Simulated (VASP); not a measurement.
# ZrSnTe (P4/nmm) in VASP: notebook

ZrSnTe is run at these levels: PBEsol; tasks: single point.

Program: VASP 6.6.1. These are calculated values, not measurements. Logs are shortened: lines on timing, memory, paths and dates and some standing lists are left out, and cuts for length are marked.

### 1 The cell of the first run

The structure is tetragonal, space group P4/nmm (No. 129). The conventional cell has a = 4.042 Å, b = 4.042 Å, c = 8.684 Å, α = 90.00°, β = 90.00°, γ = 90.00°. Zr (site symmetry 4mm) has 5 Te at 3.03 to 3.07 Å and 4 Sn at 3.06 Å and 4 Zr at 4.04 Å within 4.1 Å. Sn (site symmetry -4m2) has 8 Sn at 2.86 to 4.04 Å and 4 Zr at 3.06 Å and 4 Te at 3.88 Å within 4.1 Å. Te (site symmetry 4mm) has 5 Zr at 3.03 to 3.07 Å and 8 Te at 3.52 to 4.04 Å and 4 Sn at 3.88 Å within 4.1 Å.

### 2 Single point, PBEsol

The input, INCAR:

```
PREC     = Accurate       # precision mode
ENCUT    = 520            # plane-wave cutoff, eV
EDIFF    = 1E-6           # SCF threshold, eV
ISMEAR   = 0              # smearing method
SIGMA    = 0.1            # smearing width, eV
LREAL    = F              # projectors in reciprocal space
LASPH    = T              # aspherical terms in the spheres
NELM     = 100            # most SCF steps
ALGO     = Fast           # electronic algorithm
ISIF     = 2              # what is computed and relaxed
LWAVE    = F              # write WAVECAR
LCHARG   = F              # write CHGCAR
GGA      = PS             # functional
NBANDS   = 41             # bands
```

The input, KPOINTS:

```
Automatic mesh
0
Gamma
  10 10 4
```

The input, POSCAR:

```
ZrSnTe
1.0
    4.0418499073      0.0000000000      0.0000000000
    0.0000000000      4.0418499073      0.0000000000
    0.0000000000      0.0000000000      8.6842002078
Zr Sn Te
2 2 2
Direct
    0.5000000000      0.0000000000      0.2645754299
    0.0000000000      0.5000000000      0.7354245701
    0.0000000000      0.0000000000      0.0000000000
    0.5000000000      0.5000000000      0.0000000000
    0.5000000000      0.0000000000      0.6182875588
    0.0000000000      0.5000000000      0.3817124412
```

Potentials or basis: VASP PAW PBE potentials, release 64 (Zr_sv, Sn_d, Te).

Started as:

```
$ cat potpaw_PBE.64/Zr_sv/POTCAR potpaw_PBE.64/Sn_d/POTCAR potpaw_PBE.64/Te/POTCAR > POTCAR
$ mpirun -np 1 vasp_std > vasp.out
```

OUTCAR:

```text
PREC = Accurate
   ENCUT = 520
   EDIFF = 1E-6
   ISMEAR = 0
   LREAL = F
   LASPH = T
   NELM = 100
   ISIF = 2
   GGA = PS

 ion  position               nearest neighbor table
   1  0.500  0.000  0.265-   6 3.03   6 3.03   6 3.03   6 3.03   4 3.06   3 3.06   3 3.06   4 3.06
                             5 3.07
   2  0.000  0.500  0.735-   5 3.03   5 3.03   5 3.03   5 3.03   4 3.06   4 3.06   3 3.06   3 3.06
                             6 3.07
   3  0.000  0.000  0.000-   4 2.86   4 2.86   4 2.86   4 2.86   2 3.06   1 3.06   1 3.06   2 3.06

   4  0.500  0.500  0.000-   3 2.86   3 2.86   3 2.86   3 2.86   2 3.06   2 3.06   1 3.06   1 3.06

   5  0.500  0.000  0.618-   2 3.03   2 3.03   2 3.03   2 3.03   1 3.07   6 3.52   6 3.52   6 3.52
                             6 3.52
   6  0.000  0.500  0.382-   1 3.03   1 3.03   1 3.03   1 3.03   2 3.07   5 3.52   5 3.52   5 3.52
                             5 3.52

  LATTYP: Found a simple tetragonal cell.
 ALAT       =     4.0418499073
 C/A-ratio  =     2.1485706810

  Lattice vectors:

 A1 = (   4.0418499073,   0.0000000000,   0.0000000000)
 A2 = (   0.0000000000,   4.0418499073,   0.0000000000)
 A3 = (   0.0000000000,   0.0000000000,   8.6842002078)

Analysis of symmetry for initial positions (statically):
=====================================================================
 Subroutine PRICEL returns:
 Original cell was already a primitive cell.

 Routine SETGRP: Setting up the symmetry group for a
 simple tetragonal supercell.

 Subroutine GETGRP returns: Found 16 space group operations
 (whereof  8 operations were pure point group operations)
 out of a pool of 16 trial point group operations.

The static configuration has the point symmetry D_2d.
 The point group associated with its full space group is D_4h.

Analysis of symmetry for dynamics (positions and initial velocities):
=====================================================================
 Subroutine PRICEL returns:
 Original cell was already a primitive cell.

 Routine SETGRP: Setting up the symmetry group for a
 simple tetragonal supercell.

 Subroutine GETGRP returns: Found 16 space group operations
 (whereof  8 operations were pure point group operations)
 out of a pool of 16 trial point group operations.

The dynamic configuration has the point symmetry D_2d.
 The point group associated with its full space group is D_4h.

 Subroutine INISYM returns: Found 16 space group operations
 (whereof  8 operations are pure point group operations),
 and found     1 'primitive' translations

----------------------------------------------------------------------------------------

                                     Primitive cell

  volume of cell :     141.8699

  direct lattice vectors                    reciprocal lattice vectors
     4.041849907  0.000000000  0.000000000     0.247411463  0.000000000  0.000000000
     0.000000000  4.041849907  0.000000000     0.000000000  0.247411463  0.000000000
     0.000000000  0.000000000  8.684200208     0.000000000  0.000000000  0.115151652

  length of vectors
     4.041849907  4.041849907  8.684200208     0.247411463  0.247411463  0.115151652

  position of ions in fractional coordinates (direct lattice)
     0.500000000  0.000000000  0.264575430
     0.000000000  0.500000000  0.735424570
     0.000000000  0.000000000  0.000000000
     0.500000000  0.500000000  0.000000000
     0.500000000  0.000000000  0.618287559
     0.000000000  0.500000000  0.381712441

  ion indices of the primitive-cell ions
   primitive index   ion index
                 1           1
                 2           2
                 3           3
                 4           4
                 5           5
                 6           6

----------------------------------------------------------------------------------------

 KPOINTS: Automatic mesh

Automatic generation of k-mesh.
 Grid dimensions read from file:
 generate k-points for:   10   10    4

 Generating k-lattice:

  Cartesian coordinates                     Fractional coordinates (reciprocal lattice)
     0.024741146  0.000000000  0.000000000     0.100000000  0.000000000  0.000000000
     0.000000000  0.024741146  0.000000000     0.000000000  0.100000000  0.000000000
     0.000000000  0.000000000  0.028787913     0.000000000  0.000000000  0.250000000

  Length of vectors
     0.024741146  0.024741146  0.028787913

  Shift w.r.t. Gamma in fractional coordinates (k-lattice)
     0.000000000  0.000000000  0.000000000

 Subroutine IBZKPT returns following result:
 ===========================================

 Found     63 irreducible k-points:

 Following reciprocal coordinates:
            Coordinates               Weight
  0.000000  0.000000  0.000000      1.000000
  0.100000  0.000000  0.000000      4.000000
  0.200000  0.000000  0.000000      4.000000
  0.300000  0.000000  0.000000      4.000000
  0.400000  0.000000  0.000000      4.000000
  0.500000  0.000000  0.000000      2.000000
[... 16 lines left out ...]
  0.100000  0.000000  0.250000      8.000000
  0.200000  0.000000  0.250000      8.000000
 [... further k-points ...]
   k-points           NKPTS =     63   k-points in BZ     NKDIM =     63   number of bands    NBANDS=     41
   number of dos      NEDOS =    301   number of ions     NIONS =      6
   total plane-waves  NPLWV =  63000
   dimension x,y,z NGX =    30 NGY =   30 NGZ =   70
   dimension x,y,z NGXF=    60 NGYF=   60 NGZF=  140
   ions per type =               2   2   2
   NGX,Y,Z   is equivalent  to a cutoff of  12.34, 12.34, 13.40 a.u.
   NGXF,Y,Z  is equivalent  to a cutoff of  24.68, 24.68, 26.80 a.u.
 SYSTEM =  unknown system
   PREC   = accura    normal or accurate (medium, high low for compatibility)
   ISTART =      0    job   : 0-new  1-cont  2-samecut
   ICHARG =      2    charge: 1-file 2-atom 10-const
   ISPIN  =      1    spin polarized calculation?
   LNONCOLLINEAR =      F non collinear calculations
   LSORBIT =      F    spin-orbit coupling
   LASPH  =      T    aspherical Exc in radial PAW
   ENCUT  =  520.0 eV  38.22 Ry    6.18 a.u.   7.52  7.52 16.15*2*pi/ulx,y,z
   NELM   =    100;   NELMIN=  2; NELMDL= -5     # of ELM steps
   EDIFF  = 0.1E-05   stopping-criterion for ELM
   LREAL  =      F    real-space projection
   EDIFFG = 0.1E-04   stopping-criterion for IOM
   NSW    =      0    number of steps for IOM
   IBRION =     -1    ionic relax: 0-MD 1-quasi-New 2-CG
   NFREE  =      0    steps in history (QN), initial steepest desc. (CG)
   ISIF   =      2    stress and relaxation
   ISYM   =      2    0-nonsym 1-usesym 2-fastsym
   POTIM  = 0.5000    time-step for ionic-motion
   TEBEG  =    0.0;   TEEND  =   0.0 temperature during run
   PSTRESS=    0.0 pullay stress
   NELECT =      64.0000    total number of electrons
   NUPDOWN=      -1.0000    fix difference up-down
   EMIN   =  10.00;   EMAX   =-10.00  energy-range for DOS
   EFERMI =   0.00;   METHOD = LEGACY
   ISMEAR =     0;   SIGMA  =   0.10  broadening in eV -4-tet -1-fermi 0-gaus
   EFERMI_NEDOS =   21; number of points for ismear=-14 and -15
   IALGO  =     68    algorithm
   IMIX   =      4    mixing-type and parameters
     AMIX     =   0.40;   BMIX     =  1.00
     AMIX_MAG =   1.60;   BMIX_MAG =  1.00
  volume/ion in A,a.u.               =      23.64       159.56
  Fermi-wavevector in a.u.,A,eV,Ry     =   1.255562  2.372668 21.448706  1.576435
  Thomas-Fermi vector in A             =   2.389312
   LORBIT       =      0    0 simple, 1 ext, 2 COOP (PROOUT), +10 PAW based schemes
   GGA     = PS    functional components
   LHFCALC =     F    Hartree Fock is set to
   AEXX    =    0.0000 exact exchange contribution
   IVDW    =     0    specifies the selected vdW correction
   LEPSILON=     F    determine dielectric tensor
   LRPA    =     F    only Hartree local field effects (RPA)
 non-spin polarized calculation
 RMM-DIIS sequential band-by-band and
 Gauss-broadening in eV      SIGMA  =   0.10
  energy-cutoff  :      520.00
  volume of cell :      141.87
 maximum number of plane-waves:      3849
   NGX = 15   NGY = 15   NGZ = 33

 number of electron      64.0000012 magnetization

 Free energy of the ion-electron system (eV)
  ---------------------------------------------------
  ext. energy  EPLUGINS =         0.00000000
  ---------------------------------------------------
  free energy    TOTEN  =       -38.30060117 eV

  energy without entropy =      -38.29402654  energy(sigma->0) =      -38.29731385

 E-fermi :   9.8960     XC(G=0): -11.0403

 val. band max:        9.8929253370   @ k =   0.4000   0.0000   0.2500
 cond. band min:       9.9466650033   @ k =   0.0000   0.0000   0.0000
 fundamental gap:      0.0537396663
 Fermi energy:         9.8960126011

 k-point     1 :       0.0000    0.0000    0.0000
  band No.  band energies     occupation
      1     -39.7357      2.00000
      2     -39.7352      2.00000
      3     -17.8155      2.00000
      4     -17.8155      2.00000
      5     -17.8152      2.00000
      6     -17.8152      2.00000
[... 33 lines left out ...]
     40      13.1254      0.00000
     41      13.3866      0.00000

 k-point     2 :       0.1000    0.0000    0.0000
  band No.  band energies     occupation
      1     -39.7354      2.00000
      2     -39.7350      2.00000
      3     -17.8215      2.00000
      4     -17.8214      2.00000
      5     -17.8147      2.00000
      6     -17.8145      2.00000
[... 33 lines left out ...]
     40      12.8760      0.00000
     41      13.5821      0.00000

 k-point     3 :       0.2000    0.0000    0.0000
  band No.  band energies     occupation
      1     -39.7348      2.00000
      2     -39.7344      2.00000
      3     -17.8376      2.00000
      4     -17.8375      2.00000
      5     -17.8127      2.00000
      6     -17.8125      2.00000
[... 875 lines left out ...]
      2     -39.7351      2.00000
      3     -17.8226      2.00000
      4     -17.8204      2.00000
      5     -17.8157      2.00000
      6     -17.8135      2.00000
[... 33 lines left out ...]
     40      12.8677      0.00000
     41      13.0490      0.00000

 k-point    24 :       0.2000    0.0000    0.2500
  band No.  band energies     occupation
      1     -39.7348      2.00000
      2     -39.7345      2.00000
      3     -17.8384      2.00000
      4     -17.8367      2.00000
      5     -17.8136      2.00000
      6     -17.8117      2.00000
[... 33 lines left out ...]
     40      13.0473      0.00000
     41      13.8437      0.00000

 [... further k-points ...]

------------------------ aborting loop because EDIFF is reached ----------------------------------------

  FORCE on cell =-STRESS in cart. coord.  units (eV):
  Direction    XX          YY          ZZ          XY          YZ          ZX
  --------------------------------------------------------------------------------------
  -------------------------------------------------------------------------------------
  Total        0.0306538      0.0306538     -0.0084468      0.0000000      0.0000000      0.0000000
  in kB        0.3461818      0.3461818     -0.0953923      0.0000000      0.0000000      0.0000000
  external PRESSURE =       0.1989904 kB  Pullay stress =       0.0000000 kB

 VOLUME and BASIS-vectors are now :
 -----------------------------------------------------------------------------
  energy-cutoff  :      520.00
  volume of cell :      141.87
      direct lattice vectors                 reciprocal lattice vectors
     4.041849907  0.000000000  0.000000000     0.247411463  0.000000000  0.000000000
     0.000000000  4.041849907  0.000000000     0.000000000  0.247411463  0.000000000
     0.000000000  0.000000000  8.684200208     0.000000000  0.000000000  0.115151652

 POSITION                                       TOTAL-FORCE (eV/Angst)
 -----------------------------------------------------------------------------------
      2.02092      0.00000      2.29763        -0.000000      0.000000     -0.015922
      0.00000      2.02092      6.38657        -0.000000      0.000000      0.015922
      0.00000      0.00000      0.00000        -0.000000      0.000000     -0.000000
      2.02092      2.02092      0.00000         0.000000     -0.000000     -0.000000
      2.02092      0.00000      5.36933        -0.000000      0.000000     -0.007674
      0.00000      2.02092      3.31487        -0.000000      0.000000      0.007674
 -----------------------------------------------------------------------------------
    total drift:                                0.000000      0.000000      0.000000

  FREE ENERGIE OF THE ION-ELECTRON SYSTEM (eV)
  ---------------------------------------------------
  free  energy   TOTEN  =       -38.3006011661 eV

  energy  without entropy=      -38.2940265379  energy(sigma->0) =      -38.29731385
```

Wall time 10 min (1 thread of Intel Xeon 6975P-C (Granite Rapids), shared host); peak memory 0.47 GiB.

Results:

```
Free energy            : -38.3006 eV
Pressure               : 0.0 GPa
Largest force          : 0.016 eV/Å
Band gap on the k mesh : zero (bands 32 and 33 overlap by 0.16 eV)
```

Forces in eV/Å, atoms in the order of the input:
```
Zr   0.000  0.000 -0.016
Zr   0.000  0.000  0.016
Sn   0.000  0.000  0.000
Sn   0.000  0.000  0.000
Te   0.000  0.000 -0.008
Te   0.000  0.000  0.008
```

Caveat: the PAW data sets were made with another functional, which shifts forces and pressure a little; spin-orbit coupling is left out, which moves the levels of the heavy elements.

### 3 Single point, PBEsol

This run uses another cell than the first one, of 24.58 Å³/atom.

The input, INCAR:

```
PREC = Accurate ; ENCUT = 520
EDIFF = 1E-6 ; ISMEAR = 0
SIGMA = 0.1 ; LREAL = F
LASPH = T ; NELM = 100
ALGO = Fast ; ISIF = 2
LWAVE = F ; LCHARG = T
GGA = PS ; LELF = T
LVHAR = T ; NBANDS = 41
```

KPOINTS is that of step 2.

The input, POSCAR:

```
ZrSnTe
1.0
    4.0970792600      0.0000000000      0.0000000000
    0.0000000000      4.0970792600      0.0000000000
    0.0000000000      0.0000000000      8.7858365800
Zr Sn Te
2 2 2
Direct
    0.5000000000      0.0000000000      0.2641068482
    0.0000000000      0.5000000000      0.7358931518
    0.0000000000      0.0000000000      0.0000000000
    0.5000000000      0.5000000000      0.0000000000
    0.5000000000      0.0000000000      0.6187215729
    0.0000000000      0.5000000000      0.3812784271
```

Potentials or basis: VASP PAW PBE potentials, release 64 (Zr_sv, Sn_d, Te).

Started as:

```
$ cat potpaw_PBE.64/Zr_sv/POTCAR potpaw_PBE.64/Sn_d/POTCAR potpaw_PBE.64/Te/POTCAR > POTCAR
$ mpirun -np 1 vasp_std > vasp.out
```

Wall time 12 min (1 thread of Intel Xeon 6975P-C (Granite Rapids), shared host); peak memory 0.48 GiB.

The run converged. Its results:

| Item | Value |
| --- | --- |
| Free energy | -38.2445 eV |
| Pressure | -3.3 GPa |
| Largest force | 0.015 eV/Å |
| Band gap on the k mesh | zero (bands 32 and 33 overlap by 0.13 eV) |

Forces in eV/Å, atoms in the order of the input:
```
Zr   0.000  0.000 -0.015
Zr   0.000  0.000  0.015
Sn   0.000  0.000  0.000
Sn   0.000  0.000  0.000
Te   0.000  0.000 -0.007
Te   0.000  0.000  0.007
```

Stress tensor (GPa, compression positive):
```
-3.36  0.00  0.00
 0.00 -3.36  0.00
 0.00  0.00 -3.23
```

Levels at points of the mesh, in eV from the Fermi level:
```tsv
k point	band 30	band 31	band 32	band 33	band 34	band 35
(0.00, 0.00, 0.00)	-1.14	-1.14	-0.48	0.00	0.12	0.57
(0.50, 0.00, 0.00)	-1.48	-0.62	-0.62	0.59	0.59	1.40
(0.50, 0.50, 0.00)	-3.12	-1.94	-1.94	1.72	1.72	1.73
(0.00, 0.00, 0.50)	-2.04	-1.11	-1.11	0.40	0.51	0.58
(0.50, 0.00, 0.50)	-1.38	-0.33	-0.33	0.83	0.83	1.39
(0.50, 0.50, 0.50)	-2.90	-2.11	-2.11	1.17	1.17	1.73
```

Caveat: the cell stands under tension; the PAW data sets were made with another functional, which shifts forces and pressure a little; spin-orbit coupling is left out, which moves the levels of the heavy elements.

The gap in the log of VASP goes by the Fermi energy; the results here count the filled bands.